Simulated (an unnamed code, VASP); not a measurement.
**Ga28P27 (start site: Ga_i (4-fold void)): VASP beside the unnamed code**

One calculation is typed for both programs; each brings its own data sets. How far apart do they land? Of the first pair: The structure shown is the start of the unnamed-code relaxation below; VASP solves that cell, so the two are compared at the walk's first step.

Calculated with the unnamed code; plane waves, with VASP 6.6.1 beside it; r2SCAN.

## Step 1: The structure

The cell holds 55 atoms: 28 Ga and 27 P. Cell: a = 11.565 Å, b = 11.565 Å, c = 11.565 Å, α = 60.0°, β = 60.0°, γ = 60.0°. It derives from GaP (GaP (F-43m)). Nearest the centre at fractional (0.750, 0.083, 0.750): Ga28 at 0.05 Å, Ga24 at 2.34 Å, Ga19 at 2.35 Å, Ga3 at 2.37 Å, Ga21 at 2.38 Å, P54 at 2.71 Å, P39 at 2.75 Å, P40 at 2.75 Å. The cell carries charge +1.

Coordinates:

```
Ga P
1.0
     0.00000    8.17744    8.17744
     8.17744    0.00000    8.17744
     8.17744    8.17744    0.00000
Ga P
28 27
Direct
  0.99603 0.00385 0.99823
  0.99988 0.99914 0.32957
  0.00055 0.00190 0.66152
  0.99499 0.33372 0.00318
  0.99755 0.33825 0.33067
  0.99921 0.32938 0.67118
  0.99713 0.67142 0.99749
  0.99651 0.66433 0.33513
  0.99829 0.66390 0.66598
  0.33073 0.99737 0.00043
  0.33158 0.00226 0.32926
  0.32908 0.00159 0.67050
  0.32810 0.33409 0.00208
  0.33226 0.33287 0.33825
  0.32944 0.33592 0.66463
  0.32938 0.67118 0.99933
  0.32938 0.67118 0.33354
  0.33641 0.66720 0.66158
  0.67191 0.99798 0.99896
  0.66243 0.00171 0.33201
  0.66745 0.99486 0.66916
  0.66806 0.33764 0.99792
  0.66873 0.32865 0.33660
  0.67032 0.33158 0.66262
  0.66237 0.67069 0.99908
  0.66592 0.66347 0.33843
  0.66598 0.67124 0.66268
  0.75329 0.08560 0.74559
  0.24916 0.25381 0.24549
  0.24904 0.24537 0.58619
  0.25479 0.24659 0.91502
  0.25332 0.57836 0.25112
  0.25485 0.58307 0.58221
  0.24922 0.58490 0.91214
  0.25454 0.91612 0.25002
  0.25362 0.91899 0.57940
  0.25307 0.91184 0.91869
  0.58032 0.25454 0.25112
  0.58032 0.25479 0.58374
  0.58594 0.25136 0.91795
  0.58350 0.58606 0.25210
  0.58606 0.58435 0.57812
  0.58423 0.57946 0.92113
  0.57958 0.91942 0.25332
  0.58509 0.91147 0.58594
  0.58240 0.91355 0.91563
  0.91269 0.25063 0.25454
  0.91587 0.25503 0.58007
  0.91697 0.25038 0.92064
  0.91618 0.58466 0.25375
  0.91832 0.58521 0.58509
  0.91245 0.58203 0.92064
  0.91942 0.91453 0.25320
  0.91398 0.91398 0.58808
  0.92040 0.91526 0.91856
```

## Step 2: unnamed code: relaxation, r2SCAN

The unnamed code runs on its PAW soft_1 files.

The two programs are compared at the cell with which this relaxation starts, whose forces are those of its first step.

Contents of input.yaml:

```yaml
crystal:
  lattice:
    - [0.0, 2.7258125, 2.7258125]
    - [2.7258125, 0.0, 2.7258125]
    - [2.7258125, 2.7258125, 0.0]
  atoms:
    - { symbol: Ga, position: [0.0, 0.0, 0.0] }
    - { symbol: P, position: [0.75, 0.75, 0.75] }
  supercell: [3, 3, 3]
  defects: [{ interstitial: { symbol: Ga, position: [0.75, 0.083333, 0.75] } }]
total_charge: 1
basis:
  ecutwfc: 500
  xc_grid: 2
hamiltonian:
  xc: r2scan
  pseudopotentials: { kind: paw, paw: { folder: soft_1 } }
kpoints:
  mp_grid: { grid: [2, 2, 2], shift: [0.5, 0.5, 0.5] }
scf:
  occupations: { method: fixed }
  max_iter: 80
output:
  forces: true
  charged_corrections:
    epsilon: 10.68
    static_epsilon: 12.72
    defect_position: [0.75, 0.083333, 0.75]
relax:
  f_tol: 0.02
  max_steps: 60
  random_displacement: { amplitude: 0.05, seed: 8984 }
checkpoint:
  write: "../qp1.relax.run"
  compress: false
  write_wavefunctions: true
  write_every: 100000
```

The run is started by

```
> dft run input.yaml --threads 32 --pin off --max-ram 84787MiB --backend cuda --events-out ev --progress --plain --runs-dir out --max-vram 78GiB
```

Numbers of over 12 decimals in the logs are rounded to 6 here.

The log of the run:

```text
Engine: dft, aarch64-unknown-linux-gnu
Pseudopotentials: kind: paw
Pseudopotential: Ga, paw, valence charge 13, recommended cutoff 500 eV (meta_gga), soft_1/Ga.paw
Pseudopotential: P, paw, valence charge 5, recommended cutoff 500 eV (meta_gga), soft_1/P.paw
Functional definition: r2SCAN
  parameter k0 = 0.174
  parameter k1 = 0.065
  parameter a1 = 4.9479
  exchange = r2scan_x(k0 = k0, k1 = k1, a1 = a1)
  correlation = r2scan_c
[...]
Crystal: 55 atoms, lattice volume = 1093.658 Å³
Basis set: ecut = 500 eV, 27725 PW (Γ), exchange–correlation on 180×180×180 points (8 copies of the dense FFT grid, shifted against one another)
Bands: 304, of which v1, the nominal top of the filled ones, is band 249 counted from 1 (248 counted from 0)
Symmetry: 1 space group operations
k-points: 4 of 8 (time reversal used)
Non-local potential: Ga, projectors of the file, l = 0: 2, l = 1: 2, l = 2: 3, l = 3: 1
Non-local potential: P, projectors of the file, l = 0: 2, l = 1: 2, l = 2: 1
PAW form: soft (Blöchl's): semilocal exchange-correlation on the pseudo side does not see the compensation charge
PAW frozen core: Ga, regenerated for the run's functional (the file was generated under x = pbe(κ = 0.804, μ = 0.219515), c = pbe(β = 0.066725))
PAW frozen core: P, regenerated for the run's functional (the file was generated under x = pbe(κ = 0.804, μ = 0.219515), c = pbe(β = 0.066725))
PAW one-centre angular grid: Ga, 590 points (default); XC on 160 Gauss nodes
PAW one-centre angular grid: P, 302 points (default); XC on 160 Gauss nodes
Initial density: superposition of atomic densities (chi_scale 0.1, normalization cell, long waves kept (reshape's long-wave potential 0.06 eV rms))
Initial wavefunctions: pseudopotential atomic-orbital guess
[...]
Functional: x = r2scan, c = r2scan; τ floored in thin density (d = 2e-4 eV/Å³)
SCF iter   1: F=—  HF=-126657.322970 eV  |Δ(HF+E_count)|=         —  Δρ=5.28e-2  dr2=1.95e1  dr2_τ=4.37e-1  Hψ=3680
preconditioner: auto → Resta (q_TF=auto, 2.393 Å⁻¹)  ε∞=3.9  [insulator: Δε(μ)=1.533 eV  Ē_g=14.842 eV  n_scr=258 (ndim 8)  ℏωp=25.1 eV  f_vac=0.000  ε∞_Penn≈3.9]
SCF iter   2: F=—  HF=-126656.194488 eV  |Δ(HF+E_count)|=    1.13e0  Δρ=2.95e-2  dr2=6.29e0  dr2_τ=3.32e-2  Hψ=2344
[...]
SCF iter   9: F=-126656.337009 eV  HF=-126656.337009 eV  |Δ(HF+E_count)|=   2.66e-7  Δρ=8.01e-6  dr2=7.28e-7  dr2_τ=1.37e-8  Hψ=4204
SCF 1 converged in 9 iterations: F = -126656.337009 eV  dr2 = 7.28e-7
  greatest PAW one-centre occupation: 0.994 electrons in one spin orbital (limit 2), on the Ga atom at site 54 (counted from 0), in its partial waves of l = 2
relax step   1: F+E_penalty+E_count = -126656.33700921 eV  Δ(F+E_penalty+E_count) = +0.000e0 eV  max|allowed force component| = 2.233e0 eV/Å  Δτ_max = 0.0000 Å  (9 SCF iters, dr2 threshold 1.00e-5 eV, accepted)
[...]
relax step   2: F+E_penalty+E_count = -126657.83179184 eV  Δ(F+E_penalty+E_count) = -1.495e0 eV  max|allowed force component| = 8.335e-1 eV/Å  Δτ_max = 0.1234 Å  (6 SCF iters, dr2 threshold 1.00e-4 eV, accepted)
[...]
relax step   3: F+E_penalty+E_count = -126658.05263755 eV  Δ(F+E_penalty+E_count) = -2.208e-1 eV  max|allowed force component| = 9.853e-2 eV/Å  Δτ_max = 0.0714 Å  (6 SCF iters, dr2 threshold 4.34e-5 eV, accepted)
[...]
relax step   4: F+E_penalty+E_count = -126658.05945490 eV  Δ(F+E_penalty+E_count) = -6.817e-3 eV  max|allowed force component| = 1.844e-2 eV/Å  Δτ_max = 0.0213 Å  (6 SCF iters, dr2 threshold 6.07e-7 eV, accepted)
[...]
relax step   5: F+E_penalty+E_count = -126658.05945498 eV  Δ(F+E_penalty+E_count) = -8.925e-8 eV  max|allowed force component| = 1.848e-2 eV/Å  Δτ_max = 0.0000 Å  (3 SCF iters, accepted)
[...]
NSCF: frozen V_eff on 4 k-points
the band table was solved once a step of the walk had ended and its energy, with any forces and stress, was formed, with the checks that follow a solve (5879 applications of the Hamiltonian). They found nothing against the state; the energy, forces and stress were not computed again (output.eigenvalues in the input reference)
[...]
iter 1 solved again at ethr=4.48e-12 eV; its pass at ethr=3.10e-3 eV (dr2=2.23e-8 eV) is discarded
SCF iter   1: F=—  HF=-126658.059455 eV  |Δ(HF+E_count)|=         —  Δρ=1.49e-6  dr2=2.17e-8  dr2_τ=2.15e-10  Hψ=4376
[...]
SCF iter   2: F=-126658.059455 eV  HF=-126658.059455 eV  |Δ(HF+E_count)|=   2.92e-9  Δρ=7.48e-7  dr2=6.74e-9  dr2_τ=8.14e-11  Hψ=3680
SCF 6 converged in 2 iterations: F = -126658.059455 eV  dr2 = 6.74e-9
[...]
NSCF: frozen V_eff on 4 k-points
the band table was solved once a step of the walk had ended and its energy, with any forces and stress, was formed, with the checks that follow a solve (4377 applications of the Hamiltonian). They found nothing against the state; the energy, forces and stress were not computed again (output.eigenvalues in the input reference)
SCF converged after 2 iterations
Free energy (F): -126658.059455 eV
Harris-Foulkes:  -126658.059455 eV  (|F-HF|=3.11e-9)
Internal energy: -126658.059455 eV  (E = F + TS)
E sigma→0 (E₀):  -126658.059455 eV
Fermi energy:    7.519553 eV
--- Per-component energies (eV) ---
  E_band       = -1804.138134
  E_kinetic    = 4970.533647
  E_local      = -46947.186503  (includes V_loc(G=0)·N_el)
  E_nonlocal   = -1694.676995
  E_hartree    = 28552.038874
  E_xc         = -3448.401405
  E_vxc        = -3377.301503  (∫ρ·V_xc dr)
  E_paw        = -71465.229122  (= ΣΔE_a)
  E_vpaw       = -12021.799909  (= ΣTr[D̂ρ^β])
  E_aug_tail   = 0.000879  (compensation charges beyond the density's cutoff)
  E_vtau       = 162.213656  (kinetic-family band-sum trace: ∫τ·v_τ [+ j·A + Jᵃ·Aᵃ] dr)
  E_ewald      = -36604.400260
  E_core_change = -20.738570  (= ΣΔE_core)
  E_smearing   = -0.000000  (= −TS)
  E_closure    = 0.000000  (closes the sum)
  E_deformation_potential = 13.737011  (in the stress; not in F)
  Σ components = -126658.059455   (vs F -126658.059455, Δ=0.00e0)
--- Forces (eV/Å), atoms counted from 1 ---
  atom   1  Ga     0.00401952     0.00088192     0.00373167
  atom   2  P      0.00089320     0.00196329     0.00080747
  atom   3  Ga     0.00108074    -0.00335503     0.00285673
  atom   4  P     -0.00141495    -0.00115126     0.00083334
  atom   5  Ga    -0.00036237     0.00077434     0.00618344
  atom   6  P      0.00011719     0.00076784     0.00031794
  [... 49 more lines of this table ...]
  max |Σ_I F_I| component: 3.56e-4 eV/Å
--- Charged-cell corrections in eV (Makov–Payne, q = +1.000 e, ε = 12.720) ---
  F (periodic)     = -126658.059455  (uncorrected; the corrections below are reported, never added to it)
  E_corr1          = +0.158677  (monopole, q²α_M/2εL)
  F Makov-Payne    = -126657.900778  (F + E_corr1; no measured alignment; for a localised charge, not one spread in a band: unchecked)
  no potential alignment in this run, which stands beside a crystal: run the host's input off dft write-host-input, and read the two finished runs by dft place-levels (neither reads a slab, a wire or a sheet, whose cell leaves a vacuum)
--- Band table (eV) ---
  k-point 0: bands = ["-8.2394", "-8.2365", "-8.2354", "-8.1909", "-8.1869", "-8.1869", "-8.1020", "-8.1017", "-8.1005", "-8.0358", "-8.0352", "-8.0322", "-8.0034", "-8.0033", "-8.0004", "-7.9991", "-
  k-point 1: bands = ["-8.2395", "-8.2367", "-8.2354", "-8.1919", "-8.1868", "-8.1865", "-8.1015", "-8.1009", "-8.0997", "-8.0361", "-8.0353", "-8.0334", "-8.0031", "-8.0029", "-8.0004", "-7.9992", "-
  k-point 2: bands = ["-8.2395", "-8.2365", "-8.2356", "-8.1919", "-8.1868", "-8.1865", "-8.1014", "-8.1010", "-8.0996", "-8.0362", "-8.0354", "-8.0333", "-8.0031", "-8.0030", "-8.0004", "-7.9991", "-
  k-point 3: bands = ["-8.2395", "-8.2367", "-8.2354", "-8.1919", "-8.1868", "-8.1865", "-8.1016", "-8.1007", "-8.0997", "-8.0359", "-8.0355", "-8.0334", "-8.0030", "-8.0029", "-8.0004", "-7.9992", "-
--- Relaxed structure (5 steps of the walk, 5 accepted, 0 SCFs on fresh bases) ---
  F+E_penalty+E_count = -126658.05945498 eV   max|allowed force component| = 1.848e-2 eV/Å
  atoms:
    - { symbol: Ga, position: [0.000465258, 0.00094339, 0.000997667] }
    - { symbol: P, position: [0.249601, 0.250659, 0.250136] }
    - { symbol: Ga, position: [0.000499265, 0.000923115, 0.331187] }
    - { symbol: P, position: [0.249627, 0.250665, 0.583114] }
    - { symbol: Ga, position: [0.018193, -0.00602214, 0.660705] }
    - { symbol: P, position: [0.249329, 0.250350, 0.916943] }
  [... 49 more lines of this table ...]
```

The job ended after 9.8 s (1 × NVIDIA GB200 (shared by up to 2 runs) with 32 threads of Arm Neoverse V2, shared host; peak memory 3 GiB).

The column dr2 measures how far the density is from self-consistency, as an energy; F and HF (Harris–Foulkes) agree once it is small.

## Step 3: VASP: single point, r2SCAN, start cell, pair 1

The same cell, functional and mesh now go to VASP, with its own data sets.

Lines of VASP's logs that name or quote its potential files are left out.

Contents of INCAR:

```
SYSTEM = Ga28P27
PREC = Accurate
ENCUT = 440
EDIFF = 1E-06
NELM = 120
ISMEAR = 0
SIGMA = 0.01
LREAL = Auto
ALGO = Normal
METAGGA = R2SCAN
LASPH = .TRUE.
NELECT = 498
NBANDS = 288
LORBIT = 11
LWAVE = .FALSE.
LCHARG = .FALSE.
ISIF = 2
ISYM = 0
GGA_COMPAT = .FALSE.
EFERMI = MIDGAP
LMIXTAU = .TRUE.
```

Contents of POSCAR:

```
Ga28P27
1.0
    0.0000000000      8.1774375000      8.1774375000
    8.1774375000      0.0000000000      8.1774375000
    8.1774375000      8.1774375000      0.0000000000
Ga P
28 27
Direct
    0.9960256498      0.0038520625      0.9982268284
    0.9998777123      0.9991439861      0.3295653437
    0.0005502946      0.0018954593      0.6615152974
    0.9949862044      0.3337231254      0.0031794801
    0.9975542461      0.3382477702      0.3306659329
    0.9992051300      0.3293819121      0.6711760255
    0.9971262391      0.6714206009      0.9974931022
    0.9965148006      0.6643279145      0.3351294339
    0.9982879722      0.6638999075      0.6659787984
    0.3307270768      0.9973708145      0.0004280069
    0.3315830907      0.0022623224      0.3292596244
    0.3290761929      0.0015897401      0.6705034432
    0.3280978913      0.3340899885      0.0020788909
    0.3322556730      0.3328671115      0.3382477702
    0.3294430560      0.3359243039      0.6646336337
    0.3293819121      0.6711760255      0.9993274177
    0.3293819121      0.6711760255      0.3335396938
    0.3364134547      0.6672016753      0.6615764413
    0.6719097517      0.9979822530      0.9989605546
    0.6624324552      0.0017120278      0.3320110976
    0.6674462507      0.9948639167      0.6691582785
    0.6680576892      0.3376363317      0.9979211091
    0.6687302716      0.3286481859      0.3365968862
    0.6703200116      0.3315830907      0.6626158867
    0.6623713113      0.6706868747      0.9990828423
    0.6659176545      0.6634719006      0.3384312017
    0.6659787984      0.6712371693      0.6626770305
    0.7532922141      0.0856013880      0.7455880892
    0.2491611828      0.2538081153      0.2454925519
    0.2490388951      0.2453702642      0.5861860760
    0.2547864169      0.2465931412      0.9150176935
    0.2533189645      0.5783596634      0.2511177860
    0.2548475607      0.5830677397      0.5822117259
    0.2492223267      0.5849020552      0.9121439326
    0.2545418415      0.9161182828      0.2500171967
    0.2536246838      0.9189920437      0.5793991088
    0.2530743891      0.9118382134      0.9186863244
    0.5803162666      0.2545418415      0.2511177860
    0.5803162666      0.2547864169      0.5837403221
    0.5859415006      0.2513623614      0.9179525982
    0.5834957467      0.5860637883      0.2520960876
    0.5860637883      0.5843517606      0.5781150880
    0.5842294729      0.5794602527      0.9211320784
    0.5795825404      0.9194200506      0.2533189645
    0.5850854867      0.9114713503      0.5859415006
    0.5823951574      0.9135502411      0.9156291320
    0.9126942273      0.2506286352      0.2545418415
    0.9158737074      0.2550309923      0.5800716912
    0.9169742967      0.2503840598      0.9206429276
    0.9161794266      0.5846574798      0.2537469715
    0.9183194613      0.5852077744      0.5850854867
    0.9124496519      0.5820282943      0.9206429276
    0.9194200506      0.9145285427      0.2531966768
    0.9139782481      0.9139782481      0.5880815353
    0.9203983522      0.9152622689      0.9185640367
```

Contents of KPOINTS:

```
Points of the shifted mesh
8
Reciprocal
 0.2500000000  0.2500000000  0.2500000000 1
 0.2500000000  0.2500000000  0.7500000000 1
 0.2500000000  0.7500000000  0.2500000000 1
 0.2500000000  0.7500000000  0.7500000000 1
 0.7500000000  0.2500000000  0.2500000000 1
 0.7500000000  0.2500000000  0.7500000000 1
 0.7500000000  0.7500000000  0.2500000000 1
 0.7500000000  0.7500000000  0.7500000000 1
```

Potentials, in the order of the species: Ga_d and P (PBE family, release 64).

The run is started by

```
> export OMP_NUM_THREADS=4
> mpirun -np 1 vasp_std
```

The log of the run:

```text
[banner, memory and clock lines left out]
running    1 mpi-ranks, on    1 nodes
[...]
Offloading initialized ...    1 GPUs detected
[...]
|                                                                             |
|               ----> ADVICE to this user running VASP <----                  |
|                                                                             |
|     You enforced a specific xc type in the INCAR file but a different       |
|     [... a line on the potential file left out ...]
|     I HOPE YOU KNOW WHAT YOU ARE DOING!                                     |
|                                                                             |

 LDA part: xc-table for (None), standard interpolation
 POSCAR, INCAR and KPOINTS ok, starting setup
[...]
entering main loop
       N       E                     dE             d eps       ncg     rms          rms(c)
DAV:   1     0.622469268989E+04    0.62247E+04   -0.18247E+05  4672   0.244E+03
DAV:   2     0.974464952004E+03   -0.52502E+04   -0.51086E+04  4648   0.707E+02
DAV:   3    -0.467551217093E+03   -0.14420E+04   -0.13467E+04  5544   0.242E+02
DAV:   4    -0.642848885158E+03   -0.17530E+03   -0.17205E+03  5664   0.795E+01
DAV:   5    -0.652909094122E+03   -0.10060E+02   -0.99919E+01  6752   0.209E+01BRMIX: very serious problems
 the old and the new charge density differ
 old charge density:   499.00000 new  498.00000
    0.263E+01
DAV:   6    -0.591136081558E+03    0.61773E+02   -0.20024E+01  6024   0.234E+01    0.163E+01
DAV:   7    -0.591314978857E+03   -0.17890E+00   -0.14363E+01  5376   0.909E+00    0.596E+00
DAV:   8    -0.591355895865E+03   -0.40917E-01   -0.10614E+00  5728   0.796E+00    0.318E+00
DAV:   9    -0.591286309304E+03    0.69587E-01   -0.39627E-01  5520   0.358E+00    0.763E-01
[...]
DAV:  19    -0.591292232960E+03    0.33913E-05   -0.10415E-06  2920   0.225E-02    0.350E-03
DAV:  20    -0.591292231616E+03    0.13442E-05   -0.10745E-06  2888   0.752E-03    0.124E-03
DAV:  21    -0.591292231304E+03    0.31202E-06   -0.69023E-07  2784   0.364E-03
   1 F= -.59129223E+03 E0= -.59129223E+03  d E =0.000000E+00
```

From OUTCAR (step 3):

```text
  Total        3.5556340      2.7436809      3.4500984      0.6051447      0.1964686      5.4533316
  in kB        5.2088990      4.0194117      5.0542925      0.8865192      0.2878208      7.9889701
  external PRESSURE =       4.7608677 kB  Pullay stress =       0.0000000 kB

 POSITION                                       TOTAL-FORCE (eV/Angst)
 -----------------------------------------------------------------------------------
      8.19444     16.30787      8.17644         0.231078      1.064901      0.192856
     10.86544     10.87144     16.34687         0.442643      0.572822      0.424070
      5.42500      5.41400      0.02000        -1.274008      1.799750      1.452000
      2.75500      8.16244     10.86544         0.008512      0.663179      0.529636
      5.47000     10.86144     10.92344        -0.352191      0.126395      0.220386
      8.18200     13.65944     10.86444         0.434682     -0.087627      0.482593
     13.64744     16.31087     13.64444        -0.443235      0.681108     -0.501504
      8.17300     10.88944     13.58144         0.123925      0.736029      0.727115
     10.87500     13.60944     13.59244         0.346321      1.050092      0.374905
      8.15944      2.70800     10.86044         0.262072      0.167422      0.277908
      2.71100      5.40400      2.73000         0.478281      0.241078      0.407785
      5.49600      8.17400      2.70400        -0.617045      0.491037      0.054118
      2.74900      2.70000      5.41500        -0.277555     -0.104045      0.549075
      5.48800      5.48300      5.43900        -0.433980     -0.289926     -0.106768
[...]
-----------------------------------------------------------------------------------
    total drift:                               -0.017826      0.064385      0.006524

  FREE ENERGIE OF THE ION-ELECTRON SYSTEM (eV)
  ---------------------------------------------------
  free  energy   TOTEN  =      -591.2922313042 eV

  energy  without entropy=     -591.2922313042  energy(sigma->0) =     -591.29223130

[... 2 further parts left out ...]
```

The run ends at a pressure of 0.48 GPa, with forces up to 3.0 eV/Å.

## Step 4: Side by side

Known differences besides the potentials themselves: VASP keeps PBE cores, the unnamed code makes them for the functional; fixed occupations in the unnamed code, narrow Gaussian smearing in VASP; the cutoff is 500 eV in the unnamed code and 440 eV in VASP (PREC = Accurate, projectors in real space). Total energies have different zeros and are not compared.

Forces on 7 of the 55 atoms, those with the largest forces and the largest differences (eV/Å; atoms numbered as in POSCAR):

```tsv
atom	unnamed code x, y, z	VASP x, y, z
Ga3	-1.259, 1.784, 1.454	-1.274, 1.800, 1.452
Ga16	-0.786, 0.699, -0.589	-0.781, 0.699, -0.581
Ga19	1.398, 0.885, -1.472	1.413, 0.885, -1.480
Ga21	-0.885, -1.639, -1.004	-0.904, -1.640, -1.023
Ga24	2.233, -1.434, 1.329	2.239, -1.454, 1.332
P43	0.115, -1.096, 0.465	0.111, -1.097, 0.467
P54	-1.172, -0.202, 0.458	-1.176, -0.200, 0.455
```

The forces differ by 6.5 meV/Å r.m.s., which is 1.1 % of the r.m.s. force of 0.602 eV/Å (both taken over all components). The cell carries a charge of +1 e against a uniform background, so its pressure also hangs on how the neutralising background is counted, and in a defect's cell a gap may be the spacing between its levels.

## Step 5: unnamed code: relaxation, r2SCAN

This run makes the geometry at which the two programs are then compared.

The structure compared here is the end of the unnamed-code relaxation.

This is the run of step 2 again, met here at its other cell.

(Continued in part 2 of 2.)

[Lines on the potential files, build, host, timing and source positions are cut from VASP's logs without a mark.]

[Logs are printed without paths, hosts, clocks, repeated set-up lines and the standing remarks that a program may print on its own settings, such as how far it seeks lower states.]

[Hosts, paths, dates, database ids (printed as entryN), source tags and the programs' standing remarks are cut or masked in the printed files.]

[VASP runs that did not converge can be left out without a line of their own.]
